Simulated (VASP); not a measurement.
# BaSO4 (F-43m) in VASP: further runs

Runs on BaSO4. Level: PBEsol. Tasks: single point, relaxation of cell and atoms.

Program: VASP 6.6.1. These are calculated values, not measurements. Logs are shortened: lines on timing, memory, paths and dates and some standing lists are left out, and cuts for length are marked.

### Step 1. The cell of the first run

Symmetry: F-43m, No. 216, cubic system. The conventional cell has a = 7.252 Å, b = 7.252 Å, c = 7.252 Å, α = 90.00°, β = 90.00°, γ = 90.00°. Within 4.0 Å of Ba (site symmetry -43m) lie 12 O at 3.02 Å and 6 S at 3.63 Å. Within 2.0 Å of S (site symmetry -43m) lie 4 O at 1.49 Å. O (site symmetry 3m) has 1 S at 1.49 Å within 2.0 Å.

### Step 2. Single point, PBEsol

Input file INCAR:

```
SYSTEM = BaSO4
PREC = Accurate
ENCUT = 520
EDIFF = 1E-6
ISMEAR = 0
SIGMA = 0.02
LREAL = .FALSE.
LASPH = .TRUE.
NELM = 60
ALGO = Normal
ISIF = 2
LWAVE = .FALSE.
LCHARG = .TRUE.
GGA = PS
LELF = .TRUE.
LVHAR = .TRUE.
NBANDS = 29
```

Input file KPOINTS:

```
Automatic mesh
0
G
  6 6 6
  0 0 0
```

Input file POSCAR:

```
BaSO4
1.0
    0.0000000000      3.6262428184      3.6262428184
    3.6262428184      0.0000000000      3.6262428184
    3.6262428184      3.6262428184      0.0000000000
Ba S O
1 1 4
Direct
    0.5000000000      0.5000000000      0.5000000000
    0.0000000000      0.0000000000      0.0000000000
    0.1183752384      0.1183752384      0.1183752384
    0.6448742849      0.1183752384      0.1183752384
    0.1183752384      0.6448742849      0.1183752384
    0.1183752384      0.1183752384      0.6448742849
```

Potentials or basis: VASP PAW PBE potentials, release 64 (Ba_sv, S, O).

On the command line:

```bash
> cat potpaw_PBE.64/Ba_sv/POTCAR potpaw_PBE.64/S/POTCAR potpaw_PBE.64/O/POTCAR > POTCAR
> mpirun -np 1 vasp_std > vasp.out
```

OUTCAR:

```text
SYSTEM = BaSO4
   PREC = Accurate
   ENCUT = 520
   EDIFF = 1E-6
   ISMEAR = 0
   LREAL = .FALSE.
   LASPH = .TRUE.
   NELM = 60
   ISIF = 2
   GGA = PS

 ion  position               nearest neighbor table
   1  0.500  0.500  0.500-   6 3.02   5 3.02   4 3.02   3 3.02   3 3.02   3 3.02   6 3.02   4 3.02
                             5 3.02   5 3.02   4 3.02   6 3.02   2 3.63   2 3.63   2 3.63   2 3.63
   2  0.000  0.000  0.000-   4 1.49   5 1.49   6 1.49   3 1.49   1 3.63   1 3.63   1 3.63   1 3.63
                             1 3.63   1 3.63
   3  0.118  0.118  0.118-   2 1.49   1 3.02   1 3.02   1 3.02
   4  0.645  0.118  0.118-   2 1.49   1 3.02   1 3.02   1 3.02
   5  0.118  0.645  0.118-   2 1.49   1 3.02   1 3.02   1 3.02
   6  0.118  0.118  0.645-   2 1.49   1 3.02   1 3.02   1 3.02

  LATTYP: Found a face centered cubic cell.
 ALAT       =     7.2524856368

  Lattice vectors:

 A1 = (   0.0000000000,   3.6262428184,   3.6262428184)
 A2 = (   3.6262428184,   0.0000000000,   3.6262428184)
 A3 = (   3.6262428184,   3.6262428184,   0.0000000000)

Analysis of symmetry for initial positions (statically):
=====================================================================
 Subroutine PRICEL returns:
 Original cell was already a primitive cell.

 Routine SETGRP: Setting up the symmetry group for a
 face centered cubic supercell.

 Subroutine GETGRP returns: Found 24 space group operations
 (whereof 24 operations were pure point group operations)
 out of a pool of 48 trial point group operations.

The static configuration has the point symmetry T_d .

Analysis of symmetry for dynamics (positions and initial velocities):
=====================================================================
 Subroutine PRICEL returns:
 Original cell was already a primitive cell.

 Routine SETGRP: Setting up the symmetry group for a
 face centered cubic supercell.

 Subroutine GETGRP returns: Found 24 space group operations
 (whereof 24 operations were pure point group operations)
 out of a pool of 48 trial point group operations.

The dynamic configuration has the point symmetry T_d .

 Subroutine INISYM returns: Found 24 space group operations
 (whereof 24 operations are pure point group operations),
 and found     1 'primitive' translations

----------------------------------------------------------------------------------------

                                     Primitive cell

  volume of cell :      95.3676

  direct lattice vectors                    reciprocal lattice vectors
     0.000000000  3.626242818  3.626242818    -0.137883762  0.137883762  0.137883762
     3.626242818  0.000000000  3.626242818     0.137883762 -0.137883762  0.137883762
     3.626242818  3.626242818  0.000000000     0.137883762  0.137883762 -0.137883762

  length of vectors
     5.128281774  5.128281774  5.128281774     0.238821680  0.238821680  0.238821680

  position of ions in fractional coordinates (direct lattice)
     0.500000000  0.500000000  0.500000000
     0.000000000  0.000000000  0.000000000
     0.118375238  0.118375238  0.118375238
     0.644874285  0.118375238  0.118375238
     0.118375238  0.644874285  0.118375238
     0.118375238  0.118375238  0.644874285

  ion indices of the primitive-cell ions
   primitive index   ion index
                 1           1
                 2           2
                 3           3
                 4           4
                 5           5
                 6           6

----------------------------------------------------------------------------------------

 KPOINTS: Automatic mesh

Automatic generation of k-mesh.
 Grid dimensions read from file:
 generate k-points for:    6    6    6

 Generating k-lattice:

  Cartesian coordinates                     Fractional coordinates (reciprocal lattice)
    -0.022980627  0.022980627  0.022980627     0.166666667  0.000000000  0.000000000
     0.022980627 -0.022980627  0.022980627     0.000000000  0.166666667  0.000000000
     0.022980627  0.022980627 -0.022980627     0.000000000  0.000000000  0.166666667

  Length of vectors
     0.039803613  0.039803613  0.039803613

  Shift w.r.t. Gamma in fractional coordinates (k-lattice)
     0.000000000  0.000000000  0.000000000

 Subroutine IBZKPT returns following result:
 ===========================================

 Found     16 irreducible k-points:

 Following reciprocal coordinates:
            Coordinates               Weight
  0.000000  0.000000  0.000000      1.000000
  0.166667  0.000000  0.000000      8.000000
  0.333333  0.000000  0.000000      8.000000
  0.500000  0.000000  0.000000      4.000000
  0.166667  0.166667  0.000000      6.000000
  0.333333  0.166667  0.000000     24.000000
[... 8 lines left out ...]
 -0.333333  0.333333  0.166667     24.000000
 -0.333333  0.500000  0.166667     12.000000
   k-points           NKPTS =     16   k-points in BZ     NKDIM =     16   number of bands    NBANDS=     29
   number of dos      NEDOS =    301   number of ions     NIONS =      6
   total plane-waves  NPLWV =  64000
   dimension x,y,z NGX =    40 NGY =   40 NGZ =   40
   dimension x,y,z NGXF=    80 NGYF=   80 NGZF=   80
   ions per type =               1   1   4
   NGX,Y,Z   is equivalent  to a cutoff of  12.97, 12.97, 12.97 a.u.
   NGXF,Y,Z  is equivalent  to a cutoff of  25.93, 25.93, 25.93 a.u.
 SYSTEM =  BaSO4
   PREC   = accura    normal or accurate (medium, high low for compatibility)
   ISTART =      0    job   : 0-new  1-cont  2-samecut
   ICHARG =      2    charge: 1-file 2-atom 10-const
   ISPIN  =      1    spin polarized calculation?
   LNONCOLLINEAR =      F non collinear calculations
   LSORBIT =      F    spin-orbit coupling
   LASPH  =      T    aspherical Exc in radial PAW
   ENCUT  =  520.0 eV  38.22 Ry    6.18 a.u.   9.54  9.54  9.54*2*pi/ulx,y,z
   NELM   =     60;   NELMIN=  2; NELMDL= -5     # of ELM steps
   EDIFF  = 0.1E-05   stopping-criterion for ELM
   LREAL  =      F    real-space projection
   EDIFFG = 0.1E-04   stopping-criterion for IOM
   NSW    =      0    number of steps for IOM
   IBRION =     -1    ionic relax: 0-MD 1-quasi-New 2-CG
   NFREE  =      0    steps in history (QN), initial steepest desc. (CG)
   ISIF   =      2    stress and relaxation
   ISYM   =      2    0-nonsym 1-usesym 2-fastsym
   POTIM  = 0.5000    time-step for ionic-motion
   TEBEG  =    0.0;   TEEND  =   0.0 temperature during run
   PSTRESS=    0.0 pullay stress
   NELECT =      40.0000    total number of electrons
   NUPDOWN=      -1.0000    fix difference up-down
   EMIN   =  10.00;   EMAX   =-10.00  energy-range for DOS
   EFERMI =   0.00;   METHOD = LEGACY
   ISMEAR =     0;   SIGMA  =   0.02  broadening in eV -4-tet -1-fermi 0-gaus
   EFERMI_NEDOS =   21; number of points for ismear=-14 and -15
   IALGO  =     38    algorithm
   IMIX   =      4    mixing-type and parameters
     AMIX     =   0.40;   BMIX     =  1.00
     AMIX_MAG =   1.60;   BMIX_MAG =  1.00
  volume/ion in A,a.u.               =      15.89       107.26
  Fermi-wavevector in a.u.,A,eV,Ry     =   1.225447  2.315759 20.432153  1.501721
  Thomas-Fermi vector in A             =   2.360485
   LORBIT       =      0    0 simple, 1 ext, 2 COOP (PROOUT), +10 PAW based schemes
   GGA     = PS    functional components
   LHFCALC =     F    Hartree Fock is set to
   AEXX    =    0.0000 exact exchange contribution
   IVDW    =     0    specifies the selected vdW correction
   LEPSILON=     F    determine dielectric tensor
   LRPA    =     F    only Hartree local field effects (RPA)
 non-spin polarized calculation
 Gauss-broadening in eV      SIGMA  =   0.02
  energy-cutoff  :      520.00
  volume of cell :       95.37
 maximum number of plane-waves:      2637
 NGX is ok and might be reduce to    40
   NGX = 19   NGY = 19   NGZ = 19

 number of electron      40.0000010 magnetization

 Free energy of the ion-electron system (eV)
  ---------------------------------------------------
  ext. energy  EPLUGINS =         0.00000000
  ---------------------------------------------------
  free energy    TOTEN  =       -40.41314472 eV

  energy without entropy =      -40.41314472  energy(sigma->0) =      -40.41314472

 E-fermi :   1.3137     XC(G=0):  -9.3146

 val. band max:        1.1303705484   @ k =   0.5000   0.0000   0.0000
 cond. band min:       5.6661969774   @ k =   0.0000   0.0000   0.0000
 fundamental gap:      4.5358264290
 Fermi energy:         1.3136631114

 k-point     1 :       0.0000    0.0000    0.0000
  band No.  band energies     occupation
      1     -24.4937      2.00000
      2     -21.8002      2.00000
      3     -17.3945      2.00000
      4     -17.3945      2.00000
      5     -17.3945      2.00000
      6      -9.5910      2.00000
[... 21 lines left out ...]
     28      10.1210      0.00000
     29      10.1210      0.00000

 k-point     2 :       0.1667    0.0000    0.0000
  band No.  band energies     occupation
      1     -24.4842      2.00000
      2     -21.8025      2.00000
      3     -17.4355      2.00000
      4     -17.3965      2.00000
      5     -17.3965      2.00000
      6      -9.6465      2.00000
[... 21 lines left out ...]
     28      10.1787      0.00000
     29      10.3316      0.00000

 k-point     3 :       0.3333    0.0000    0.0000
  band No.  band energies     occupation
      1     -24.4649      2.00000
      2     -21.8073      2.00000
      3     -17.5170      2.00000
      4     -17.4011      2.00000
      5     -17.4011      2.00000
      6      -9.7283      2.00000
[... 21 lines left out ...]
     28      10.7268      0.00000
     29      10.7279      0.00000

 k-point     4 :       0.5000    0.0000    0.0000
  band No.  band energies     occupation
      1     -24.4552      2.00000
      2     -21.8096      2.00000
      3     -17.5570      2.00000
      4     -17.4031      2.00000
      5     -17.4031      2.00000
      6      -9.7598      2.00000
[... 341 lines left out ...]
     28      10.7390      0.00000
     29      10.9261      0.00000

 k-point    15 :      -0.3333    0.3333    0.1667
  band No.  band energies     occupation
      1     -24.4504      2.00000
      2     -21.7912      2.00000
      3     -17.6279      2.00000
      4     -17.4216      2.00000
      5     -17.4058      2.00000
      6      -9.6967      2.00000
[... 21 lines left out ...]
     28      10.7651      0.00000
     29      10.8152      0.00000

 k-point    16 :      -0.3333    0.5000    0.1667
  band No.  band energies     occupation
      1     -24.4493      2.00000
      2     -21.7827      2.00000
      3     -17.6518      2.00000
      4     -17.4282      2.00000
      5     -17.4109      2.00000
      6      -9.6540      2.00000
[... 21 lines left out ...]
     28      10.8434      0.00000
     29      10.8590      0.00000

------------------------ aborting loop because EDIFF is reached ----------------------------------------

  FORCE on cell =-STRESS in cart. coord.  units (eV):
  Direction    XX          YY          ZZ          XY          YZ          ZX
  --------------------------------------------------------------------------------------
  -------------------------------------------------------------------------------------
  Total       -0.0306357     -0.0306357     -0.0306357      0.0000000      0.0000000      0.0000000
  in kB       -0.5146809     -0.5146809     -0.5146809      0.0000000      0.0000000      0.0000000
  external PRESSURE =      -0.5146809 kB  Pullay stress =       0.0000000 kB

 VOLUME and BASIS-vectors are now :
 -----------------------------------------------------------------------------
  energy-cutoff  :      520.00
  volume of cell :       95.37
      direct lattice vectors                 reciprocal lattice vectors
     0.000000000  3.626242818  3.626242818    -0.137883762  0.137883762  0.137883762
     3.626242818  0.000000000  3.626242818     0.137883762 -0.137883762  0.137883762
     3.626242818  3.626242818  0.000000000     0.137883762  0.137883762 -0.137883762

 POSITION                                       TOTAL-FORCE (eV/Angst)
 -----------------------------------------------------------------------------------
      3.62624      3.62624      3.62624        -0.000000     -0.000000     -0.000000
      0.00000      0.00000      0.00000        -0.000000     -0.000000     -0.000000
      0.85851      0.85851      0.85851        -0.066822     -0.066822     -0.066822
      0.85851      2.76773      2.76773        -0.066822      0.066822      0.066822
      2.76773      0.85851      2.76773         0.066822     -0.066822      0.066822
      2.76773      2.76773      0.85851         0.066822      0.066822     -0.066822
 -----------------------------------------------------------------------------------
    total drift:                               -0.000000     -0.000000     -0.000001

  FREE ENERGIE OF THE ION-ELECTRON SYSTEM (eV)
  ---------------------------------------------------
  free  energy   TOTEN  =       -40.4131447156 eV

  energy  without entropy=      -40.4131447156  energy(sigma->0) =      -40.41314472
```

It took 79 s on 1 thread of Intel Xeon 6975P-C, shared host; peak memory 0.25 GiB.

Results:

```
Free energy            : -40.4131 eV
Pressure               : -0.1 GPa
Largest force          : 0.116 eV/Å
Band gap on the k mesh : 4.54 eV, indirect (least direct gap 4.55 eV)
```

Forces in eV/Å, atoms in the order of the input:
```
Ba   0.000  0.000  0.000
S    0.000  0.000  0.000
O   -0.067 -0.067 -0.067
O   -0.067  0.067  0.067
O    0.067 -0.067  0.067
O    0.067  0.067 -0.067
```

Levels at points of the mesh, in eV from the valence-band top:
```csv
k point,band 17,band 18,band 19,band 20,band 21,band 22,band 23,band 24
"(0.00, 0.00, 0.00)",-1.70,-0.01,-0.01,-0.01,4.54,6.45,6.45,6.45
"(0.50, 0.00, 0.00)",-2.27,-0.74,-0.74,0.00,5.27,7.17,7.17,7.48
"(0.50, 0.50, 0.00)",-2.26,-0.83,-0.46,-0.46,5.61,6.09,7.18,7.18
```

Caveat: the PAW data sets were made with another functional, which shifts forces and pressure a little; spin-orbit coupling is left out, which moves the levels of the heavy elements. A k mesh can miss the band edges.

(Continued in part 2 of 2.)
